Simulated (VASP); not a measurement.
# Ga16NO23 (a cell with a defect) in VASP: further runs, part 2 of 2

VASP 6.6.1. The steps go on from the part before.

## (3) Single point, r2SCAN

Input file POSCAR:

```
Ga16NO23
1.0
    2.5289754451      1.4601046709      4.5413080054
   -5.0579508901      2.9202093417      9.0826160107
    0.0000000000     -5.8404185822      9.0826160433
Ga O N
16 23 1
Direct
    0.8085018957      0.4343825137      0.4298651251
    0.7091241714      0.3162790379      0.2832182408
    0.1539434386      0.0662375979      0.0724071546
    0.3816705458      0.1706021806      0.1751579746
    0.8635496615      0.4252148099      0.9238328995
    0.6518697958      0.3179671816      0.8219799441
    0.1542416393      0.0510202125      0.5857334233
    0.3832397780      0.1837277843      0.6767667767
    0.8537216501      0.9257026909      0.4272453849
    0.6409626144      0.8168925603      0.3250871429
    0.1379493297      0.5723543096      0.0685591778
    0.3462558968      0.6730539276      0.1813085346
    0.8584163932      0.9281721875      0.9308993479
    0.6382157370      0.8234244688      0.8262309160
    0.1102342239      0.5786208055      0.5799964517
    0.3498932138      0.6706850213      0.6819043165
    0.7624558576      0.2184564729      0.0278017033
    0.4476083605      0.0331872127      0.3774550663
    0.0610602284      0.3696632384      0.2240729018
    0.3071151915      0.3661788561      0.4458493704
    0.9668291026      0.1142782335      0.2757262802
    0.5580738819      0.4744175939      0.1150060245
    0.7942947603      0.2183322131      0.5326379426
    0.4608942848      0.0252670949      0.8745799054
    0.0532990782      0.3722839870      0.7313240997
    0.2559160994      0.2730245870      0.9760883929
    0.9690681700      0.1244379674      0.7733850565
    0.5553509974      0.4723117309      0.6285142286
    0.7395138046      0.7209890875      0.0293699677
    0.0500516585      0.8708584030      0.2249963216
    0.2437165318      0.7749827223      0.4735225082
    0.9162842228      0.6233193015      0.2748335218
    0.5570138437      0.9709771302      0.1272120830
    0.7255172734      0.7308353281      0.5291601571
    0.4442117362      0.5227788197      0.8764528989
    0.0527389306      0.8658504776      0.7310244589
    0.2467024269      0.7752255281      0.9751844984
    0.9364046325      0.6279810272      0.7752723812
    0.5505637217      0.9895713758      0.6174280374
    0.3864996091      0.5097542643      0.3964979977
```

Input file INCAR.step1:

```
SYSTEM = Ga16NO23
PREC = Accurate
ENCUT = 520
ISMEAR = -1
SIGMA = 0.01
LREAL = Auto
LASPH = .True.
NELM = 60
NBANDS = 202
NELECT = 350.0
GGA = PE
ALGO = Normal
EDIFF = 1E-4
LWAVE = .True.
LCHARG = .False.
```

Input file INCAR.step2:

```
SYSTEM = Ga16NO23
PREC = Accurate
ENCUT = 520
EDIFF = 1E-7
ISMEAR = -1
SIGMA = 0.01
LREAL = Auto
LASPH = .True.
NELM = 60
ALGO = Normal
ISIF = 2
LWAVE = .False.
LCHARG = .True.
METAGGA = R2SCAN
LMIXTAU = .True.
LELF = .True.
LVHAR = .True.
NBANDS = 202
NELECT = 350.0
ISTART = 1
```

Input file KPOINTS:

```
Automatic mesh
0
Gamma
  1 1 1
  0.25 0.25 0.25
```

Potentials or basis: VASP PAW PBE potentials, release 64 (Ga_d, O, N).

Started as:

```sh
$ cat potpaw_PBE.64/Ga_d/POTCAR potpaw_PBE.64/O/POTCAR potpaw_PBE.64/N/POTCAR > POTCAR
$ cp INCAR.step1 INCAR
$ mpirun -np 1 vasp_std > vasp.out
$ cp INCAR.step2 INCAR
$ mpirun -np 1 vasp_std > vasp.out
```

OUTCAR:

```text
SYSTEM = Ga16NO23
   PREC = Accurate
   ENCUT = 520
   EDIFF = 1E-7
   ISMEAR = -1
   LREAL = Auto
   LASPH = .True.
   NELM = 60
   ISIF = 2
   METAGGA = R2SCAN
   NELECT = 350.0
   ISTART = 1

 ion  position               nearest neighbor table
   1  0.809  0.434  0.430-  28 1.92  32 1.93  23 1.97  40 2.12  19 2.14  20 2.44   2 2.90
   2  0.709  0.316  0.283-  21 1.83  22 1.87  20 1.89  19 1.95  40 2.30   4 2.81   1 2.90
   3  0.154  0.066  0.072-  17 1.94  24 1.94  30 1.97  21 2.08  33 2.10  26 2.12   4 2.92
[... 485 lines left out ...]
  Total      -19.7504065    -23.6836914    -24.7854190      0.9835051     -5.7752397      0.9001384
  in kB      -78.6259348    -94.2842560    -98.6702094      3.9153121    -22.9911027      3.5834313
  external PRESSURE =     -90.5268001 kB  Pullay stress =       0.0000000 kB

 VOLUME and BASIS-vectors are now :
 -----------------------------------------------------------------------------
  energy-cutoff  :      520.00
  volume of cell :      402.46
      direct lattice vectors                 reciprocal lattice vectors
     2.528975445  1.460104671  4.541308005     0.197708523  0.114147069  0.073400291
    -5.057950890  2.920209342  9.082616011    -0.098854262  0.057073535  0.036700146
     0.000000000 -5.840418582  9.082616043     0.000000000 -0.114147069  0.036700146

 POSITION                                       TOTAL-FORCE (eV/Angst)
 -----------------------------------------------------------------------------------
     -0.15240     -0.06161     11.52129         0.003342      0.004790     -0.027877
      0.19363      0.30488      8.66535        -0.026196      0.043302      0.077520
      0.05429     -0.00469      1.95836         0.012511      0.003329      0.086860
      0.10234      0.03248      4.87369        -0.013320      0.006290     -0.086792
      0.03318     -2.89298     16.17453         0.010256      0.033396     -0.111740
      0.04030     -2.92038     13.31404         0.003174      0.010031      0.119212
[... 32 lines left out ...]
     -3.61284      0.08760     17.09604        -0.006755     -0.020512     -0.025293
     -1.60086     -0.26280      9.98636        -0.070465      0.148427      0.170822
 -----------------------------------------------------------------------------------
    total drift:                                0.068486      0.073233      0.034145

  FREE ENERGIE OF THE ION-ELECTRON SYSTEM (eV)
  ---------------------------------------------------
  free  energy   TOTEN  =      -411.6095991853 eV

  energy  without entropy=     -411.6095991853  energy(sigma->0) =     -411.60959919
```

Run time: 12 min. Hardware: 1 thread of Intel Xeon Platinum 8559C (Emerald Rapids), shared host; peak memory 0.65 GiB.

What came out:

```
Free energy   : -411.6096 eV
Largest force : 0.237 eV/Å
```

Forces in eV/Å, atoms in the order of the input:
```
Ga   0.003  0.005 -0.028
Ga  -0.026  0.043  0.078
Ga   0.013  0.003  0.087
Ga  -0.013  0.006 -0.087
Ga   0.010  0.033 -0.112
Ga   0.003  0.010  0.119
Ga   0.028 -0.038  0.047
Ga  -0.017 -0.040 -0.036
Ga  -0.009  0.024 -0.074
Ga   0.035  0.010  0.046
Ga   0.017  0.008  0.114
Ga  -0.031  0.063 -0.121
Ga  -0.004 -0.009 -0.086
Ga   0.035 -0.041  0.104
Ga  -0.030 -0.079  0.047
Ga  -0.015 -0.013 -0.074
O   -0.004 -0.012 -0.004
O    0.019  0.000  0.009
O   -0.030 -0.011 -0.084
O    0.177 -0.055 -0.147
O   -0.045  0.022 -0.019
O    0.033 -0.022  0.035
O   -0.029 -0.043  0.073
O    0.013  0.004  0.009
O   -0.030 -0.008  0.040
O   -0.002  0.003  0.004
O   -0.013 -0.011 -0.047
O   -0.013  0.009  0.012
O    0.018 -0.003 -0.020
O   -0.004 -0.019 -0.007
O    0.001 -0.014 -0.017
O   -0.005 -0.019  0.008
O   -0.018  0.001  0.015
O    0.014  0.014  0.005
O   -0.005  0.011 -0.013
O   -0.009  0.014 -0.006
O   -0.017  0.001  0.003
O    0.029  0.027 -0.018
O   -0.007 -0.021 -0.025
N   -0.070  0.148  0.171
```

Caveat: the k points lie up to 1.17 Å⁻¹ apart; the cell carries a net charge on a neutralising background, which shifts energy and pressure; the cell is charged against a uniform background, so pressure and absolute levels hang on convention; the PAW data sets were made with another functional, which shifts forces and pressure a little.

## (4) Single point, HSE06

POSCAR is that of step 3.

Input file INCAR.step1:

```
SYSTEM = Ga16NO23
PREC = Accurate
ENCUT = 520
EDIFF = 1E-5
ISMEAR = -1
SIGMA = 0.01
LREAL = Auto
LASPH = .True.
NELM = 80
ALGO = Normal
ISIF = 2
LWAVE = .True.
NBANDS = 202
GGA = PE
NELECT = 350.0
NCORE = 4
```

Input file INCAR.step2:

```
SYSTEM = Ga16NO23
PREC = Accurate
ENCUT = 520
EDIFF = 1E-6
ISMEAR = -1
SIGMA = 0.01
LREAL = Auto
LASPH = .True.
NELM = 80
ALGO = Normal
ISIF = 2
LWAVE = .False.
LCHARG = .True.
GGA = PE
LHFCALC = .True.
HFSCREEN = 0.2079
PRECFOCK = Fast
LELF = .True.
LVHAR = .True.
NBANDS = 202
ISTART = 1
NELECT = 350.0
NCORE = 4
```

KPOINTS is that of step 3.

Started as:

```sh
$ cat potpaw_PBE.64/Ga_d/POTCAR potpaw_PBE.64/O/POTCAR potpaw_PBE.64/N/POTCAR > POTCAR
$ cp INCAR.step1 INCAR
$ mpirun -np 4 vasp_std > vasp.out
$ cp INCAR.step2 INCAR
$ mpirun -np 4 vasp_std > vasp.out
```

Run time: 43 min. Hardware: 4 MPI ranks of AMD EPYC 7R43 (Zen 3), shared host; peak memory 0.36 GiB.

It converged, with:

* Free energy: -302.1897 eV
* Largest force: 0.511 eV/Å

Forces on the atoms (eV/Å):
```
Ga  -0.118 -0.027 -0.024
Ga  -0.035  0.087  0.046
Ga  -0.004  0.001  0.021
Ga   0.050  0.028 -0.029
Ga  -0.013  0.021 -0.065
Ga  -0.019  0.010  0.047
Ga   0.038 -0.106 -0.088
Ga   0.009 -0.076  0.046
Ga   0.012  0.036 -0.041
Ga   0.029  0.014 -0.023
Ga  -0.015  0.038  0.036
Ga  -0.056  0.081 -0.053
Ga   0.018 -0.040 -0.023
Ga   0.053 -0.078  0.084
Ga  -0.056 -0.071  0.001
Ga   0.019 -0.032 -0.013
O    0.020 -0.091 -0.013
O   -0.022 -0.012  0.020
O   -0.044 -0.028 -0.146
O    0.126  0.383  0.314
O   -0.195  0.000  0.013
O    0.171 -0.053  0.060
O    0.016 -0.062  0.162
O   -0.033  0.015  0.015
O    0.012  0.033  0.043
O   -0.013  0.041  0.016
O   -0.056 -0.038 -0.053
O    0.057  0.017  0.007
O    0.059 -0.052 -0.023
O    0.034  0.018 -0.020
O   -0.036  0.025 -0.025
O    0.001 -0.105  0.007
O    0.033  0.013  0.015
O    0.050 -0.021  0.004
O   -0.075  0.005 -0.014
O   -0.014  0.112  0.020
O   -0.065  0.058  0.003
O    0.023  0.016 -0.030
O   -0.030 -0.018 -0.062
N    0.070 -0.139 -0.234
```

Levels at points of the mesh, in eV from the Fermi level:
```
           k point  band 171  band 172  band 173  band 174  band 175  band 176  band 177  band 178  band 179  band 180
(0.25, 0.25, 0.25)     -1.09     -1.01     -0.99     -0.59     -0.34      4.19      5.62      6.70      6.99      7.20
```

Caveat: the k points lie up to 1.17 Å⁻¹ apart; the cell carries a net charge on a neutralising background, which shifts energy and pressure; the cell is charged against a uniform background, so pressure and absolute levels hang on convention; the PAW data sets were made with another functional, which shifts forces and pressure a little.
